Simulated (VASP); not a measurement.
# Cs2NiO2 (I4/mmm) in VASP: electric field gradients with PBEsol+U

Aim: the electric field gradients of Cs2NiO2 with PBEsol+U.

All numbers are computed with VASP 6.6.1; they aren't measurements. Logs are shortened: lines on timing, memory, paths and dates and some standing lists are left out, and cuts for length are marked.

### 1 The cell of the first run

The structure is tetragonal, space group I4/mmm (No. 139). The conventional cell has a = 4.404 Å, b = 4.404 Å, c = 13.583 Å, α = 90.00°, β = 90.00°, γ = 90.00°. Within 4.2 Å of Cs (site symmetry 4mm) lie 5 O at 3.00 to 3.14 Å and 4 Ni at 3.74 Å and 5 Cs at 4.08 to 4.15 Å. Ni (site symmetry 4/mmm) has 2 O at 1.71 Å within 2.3 Å. O (site symmetry 4mm) has 1 Ni at 1.71 Å within 2.3 Å.

### 2 Electric field gradients, PBEsol+U, collinear spin, ferromagnetic start

Contents of INCAR:

```
SYSTEM = Cs2NiO2
ALGO     = Normal         ! electronic algorithm
EDIFF    = 1E-8           ! SCF threshold, eV
ENCUT    = 520            ! plane-wave cutoff, eV
GGA      = PS             ! functional
ISIF     = 2              ! what is computed and relaxed
ISMEAR   = -1             ! smearing method
ISPIN    = 2              ! spin polarisation
KPAR     = 4            
LASPH    = .True.         ! aspherical terms in the spheres
LCHARG   = .False.        ! write CHGCAR
LDAU     = .True.         ! DFT+U
LDAUJ    = 0 0 0        
LDAUL    = -1 2 -1        ! shell
LDAUPRINT= 1            
LDAUTYPE = 2            
LDAUU    = 0 4 0          ! U, eV
LEFG     = .True.       
LMAXMIX  = 4              ! l up to which the mixer works
LORBIT   = 11             ! projections on sites
LREAL    = .False.        ! projectors in reciprocal space
LWAVE    = .False.        ! write WAVECAR
MAGMOM   = 0 0 0 0 1.4 1.4 0 0 0 0 ! initial moments
NBANDS   = 55             ! bands
NELM     = 150            ! most SCF steps
PREC     = Accurate       ! precision mode
SIGMA    = 0.02           ! smearing width, eV
```

Contents of KPOINTS:

```
k-points
0
Gamma
  3 5 5
  0 0 0
```

Contents of POSCAR:

```
Cs2NiO2
1.0
    0.0000000000     -8.8085698800      0.0000000000
    4.4042849400      0.0000000000      0.0000000000
   -2.2021424700      2.2021424700      6.7914523600
Cs Ni O
4 2 4
Direct
    0.3263580015      0.6527171264      0.3054342528
    0.8263580015      0.6527171264      0.3054342528
    0.1736419985      0.3472828736      0.6945657472
    0.6736419985      0.3472828736      0.6945657472
    0.0000000000      0.0000000000      0.0000000000
    0.5000000000      0.0000000000      0.0000000000
    0.4369708272      0.8739366246      0.7478732491
    0.9369708272      0.8739366246      0.7478732491
    0.0630291728      0.1260633754      0.2521267509
    0.5630291728      0.1260633754      0.2521267509
```

Potentials or basis: VASP PAW PBE potentials, release 64 (Cs_sv, Ni, O).

On the command line:

```bash
$ cat potpaw_PBE.64/Cs_sv/POTCAR potpaw_PBE.64/Ni/POTCAR potpaw_PBE.64/O/POTCAR > POTCAR
$ mpirun -np 4 vasp_std > vasp.out
```

OUTCAR:

```text
SYSTEM = Cs2NiO2
   EDIFF = 1E-8
   ENCUT = 520
   GGA = PS
   ISIF = 2
   ISMEAR = -1
   ISPIN = 2
   LASPH = .True.
   LORBIT = 11
   LREAL = .False.
   NELM = 150
   PREC = Accurate

 ion  position               nearest neighbor table
   1  0.326  0.653  0.305-
   2  0.826  0.653  0.305-
   3  0.174  0.347  0.695-
   4  0.674  0.347  0.695-
   5  0.000  0.000  0.000-   8 1.71   9 1.71
   6  0.500  0.000  0.000-   7 1.71  10 1.71
   7  0.437  0.874  0.748-   6 1.71
   8  0.937  0.874  0.748-   5 1.71
   9  0.063  0.126  0.252-   5 1.71
  10  0.563  0.126  0.252-   6 1.71

  LATTYP: Found a base centered monoclinic cell.
 ALAT       =    14.2791115433
 B/A-ratio  =     0.3084425054
 C/A-ratio  =     0.6168850109
 COS(beta)  =    -0.3084425054

  Lattice vectors:

 A1 = (   2.2021424700,   2.2021424700,   6.7914523600)
 A2 = (  -2.2021424700,   2.2021424700,   6.7914523600)
 A3 = (   0.0000000000,  -8.8085698800,   0.0000000000)

Analysis of symmetry for initial positions (statically):
=====================================================================
 Subroutine PRICEL returns following result:

  LATTYP: Found a body centered tetragonal cell.
 ALAT       =     4.4042849400
 C/A-ratio  =     3.0840204267
[... 12 lines left out ...]
 Subroutine GETGRP returns: Found  4 space group operations
 (whereof  4 operations were pure point group operations)
 out of a pool of  4 trial point group operations.

The static configuration has the point symmetry C_2h.

Analysis of symmetry for dynamics (positions and initial velocities):
=====================================================================
 Subroutine PRICEL returns following result:

  LATTYP: Found a body centered tetragonal cell.
 ALAT       =     4.4042849400
 C/A-ratio  =     3.0840204267
[... 12 lines left out ...]
 Subroutine GETGRP returns: Found  4 space group operations
 (whereof  4 operations were pure point group operations)
 out of a pool of  4 trial point group operations.

The dynamic configuration has the point symmetry C_2h.

Analysis of structural, dynamic, and magnetic symmetry:
=====================================================================
 Subroutine PRICEL returns following result:

  LATTYP: Found a body centered tetragonal cell.
 ALAT       =     4.4042849400
 C/A-ratio  =     3.0840204267
[... 2918 lines left out ...]
      0.00000     -4.40428      0.00000        -0.000000     -0.000000     -0.000000
      2.20214     -2.20216      5.07915         0.000000      0.000104      1.016206
      2.20214     -6.60645      5.07915         0.000000      0.000104      1.016206
     -0.00000      0.00002      1.71231        -0.000000     -0.000104     -1.016206
     -0.00000     -4.40426      1.71231        -0.000000     -0.000104     -1.016206
 -----------------------------------------------------------------------------------
    total drift:                               -0.000000     -0.000000     -0.000000

  FREE ENERGIE OF THE ION-ELECTRON SYSTEM (eV)
  ---------------------------------------------------
  free  energy   TOTEN  =       -44.4183577490 eV

  energy  without entropy=      -44.4183577490  energy(sigma->0) =      -44.41835775

 Electric field gradients (V/A^2)
---------------------------------------------------------------------
 ion       V_xx      V_yy      V_zz      V_xy      V_xz      V_yz
---------------------------------------------------------------------
   1     -28.507   -28.506    57.012     0.000     0.000     0.001
   2     -28.507   -28.506    57.012     0.000     0.000     0.001
   3     -28.507   -28.506    57.012     0.000     0.000     0.001
   4     -28.507   -28.506    57.012     0.000     0.000     0.001
   5      -9.649    -9.645    19.294    -0.000    -0.003     0.000
   6      -9.649    -9.645    19.294    -0.000    -0.003     0.000
   7       3.456     3.461    -6.918    -0.000    -0.001    -0.000
   8       3.456     3.461    -6.918    -0.000    -0.001    -0.000
   9       3.456     3.461    -6.918    -0.000    -0.001    -0.000
  10       3.456     3.461    -6.918    -0.000    -0.001    -0.000
---------------------------------------------------------------------

 Electric field gradients after diagonalization (V/A^2)
 (convention: |V_zz| > |V_xx| > |V_yy|)
----------------------------------------------------------------------
 ion       V_xx      V_yy      V_zz     asymmetry (V_yy - V_xx)/ V_zz
----------------------------------------------------------------------
   1     -28.507   -28.506    57.012       0.000
   2     -28.507   -28.506    57.012       0.000
   3     -28.507   -28.506    57.012       0.000
   4     -28.507   -28.506    57.012       0.000
   5      -9.649    -9.645    19.294       0.000
   6      -9.649    -9.645    19.294       0.000
   7       3.461     3.456    -6.918       0.001
   8       3.461     3.456    -6.918       0.001
   9       3.461     3.456    -6.918       0.001
  10       3.461     3.456    -6.918       0.001
----------------------------------------------------------------------

           NMR quadrupolar parameters

 Cq : quadrupolar parameter    Cq=e*Q*V_zz/h
 eta: asymmetry parameters     (V_yy - V_xx)/ V_zz
 Q  : nuclear electric quadrupole moment in mb (millibarn)
----------------------------------------------------------------------
 ion       Cq(MHz)       eta       Q (mb)
----------------------------------------------------------------------
   1       0.138       0.000       1.000
   2       0.138       0.000       1.000
   3       0.138       0.000       1.000
   4       0.138       0.000       1.000
   5       0.047       0.000       1.000
   6       0.047       0.000       1.000
   7      -0.017       0.001       1.000
   8      -0.017       0.001       1.000
   9      -0.017       0.001       1.000
  10      -0.017       0.001       1.000
----------------------------------------------------------------------

 total charge

# of ion       s       p       d       tot
------------------------------------------
    1        1.846   4.684   0.044   6.574
    2        1.846   4.684   0.044   6.574
    3        1.846   4.684   0.044   6.574
    4        1.846   4.684   0.044   6.574
    5        0.601   0.585   8.271   9.457
    6        0.601   0.585   8.271   9.457
    7        1.564   3.348   0.000   4.912
    8        1.564   3.348   0.000   4.912
    9        1.564   3.348   0.000   4.912
   10        1.564   3.348   0.000   4.912
--------------------------------------------------
tot         14.842  33.299  16.719  64.859

 magnetization (x)

# of ion       s       p       d       tot
------------------------------------------
    1       -0.000   0.002   0.000   0.002
    2       -0.000   0.002   0.000   0.002
    3       -0.000   0.002   0.000   0.002
    4       -0.000   0.002   0.000   0.002
    5       -0.006  -0.009   1.399   1.384
    6       -0.006  -0.009   1.399   1.384
    7        0.003   0.262   0.000   0.265
    8        0.003   0.262   0.000   0.265
    9        0.003   0.262   0.000   0.265
   10        0.003   0.262   0.000   0.265
--------------------------------------------------
tot          0.001   1.038   2.800   3.839
```

Run time: 7.5 min. Hardware: 4 MPI ranks of Intel Xeon Platinum 8488C (Sapphire Rapids), shared host; peak memory 0.83 GiB.

What came out:

```
Free energy                                           : -44.4184 eV
Pressure                                              : -2.2 GPa
Largest force                                         : 1.016 eV/Å
Band gap on the k mesh                                : 2.02 eV
Net moment                                            : 4.00 μB per cell
Site moments                                          : Cs +0.00; Ni +1.38; O +0.27 μB
Largest electric field gradient by atom               : Cs +57.0; Ni +19.3; O -6.9 V/Å²
Valence electrons inside the program's atomic spheres : Cs 6.57; Ni 9.46; O 4.91
```

Forces in eV/Å, atoms in the order of the input:
```
Cs   0.000  0.000 -0.037
Cs   0.000  0.000 -0.037
Cs   0.000  0.000  0.037
Cs   0.000  0.000  0.037
Ni   0.000  0.000  0.000
Ni   0.000  0.000  0.000
O    0.000  0.000  1.016
O    0.000  0.000  1.016
O    0.000  0.000 -1.016
O    0.000  0.000 -1.016
```

Levels at points of the mesh, in eV from the valence-band top:
Spin up:
| k point | band 39 | band 40 | band 41 | band 42 | band 43 | band 44 | band 45 | band 46 |
| --- | --- | --- | --- | --- | --- | --- | --- | --- |
| (0.00, 0.00, 0.00) | -0.54 | -0.43 | -0.03 | -0.03 | 2.96 | 4.14 | 4.16 | 4.76 |
Spin down:
```csv
k point,band 34,band 35,band 36,band 37,band 38,band 39,band 40,band 41,band 42,band 43
"(0.00, 0.00, 0.00)",-1.08,-0.67,-0.67,-0.61,-0.59,2.02,2.12,2.29,2.29,3.20
```

Electric field gradients, principal values (V/Å²):
```csv
atom,least,middle,greatest (by size)
1 Cs,-28.506,-28.507,57.012
2 Cs,-28.506,-28.507,57.012
3 Cs,-28.506,-28.507,57.012
4 Cs,-28.506,-28.507,57.012
5 Ni,-9.645,-9.649,19.294
6 Ni,-9.645,-9.649,19.294
7 O,3.456,3.461,-6.918
8 O,3.456,3.461,-6.918
9 O,3.456,3.461,-6.918
10 O,3.456,3.461,-6.918
```

Eigenvalues of the final occupation matrices:
```csv
site,spin,trace,eigenvalues
site 5 d,1,4.85,0.93 0.96 0.96 1.00 1.00
site 5 d,2,3.45,0.33 0.33 0.89 0.95 0.95
site 6 d,1,4.85,0.93 0.96 0.96 1.00 1.00
site 6 d,2,3.45,0.33 0.33 0.89 0.95 0.95
```

Caveat: without QUAD_EFG the Cq values of the log hold for a quadrupole moment of 1 mb, not for the nuclei; the PAW data sets were made with another functional, which shifts forces and pressure a little; spin-orbit coupling is left out, which moves the levels of the heavy elements. A k mesh can miss the band edges.
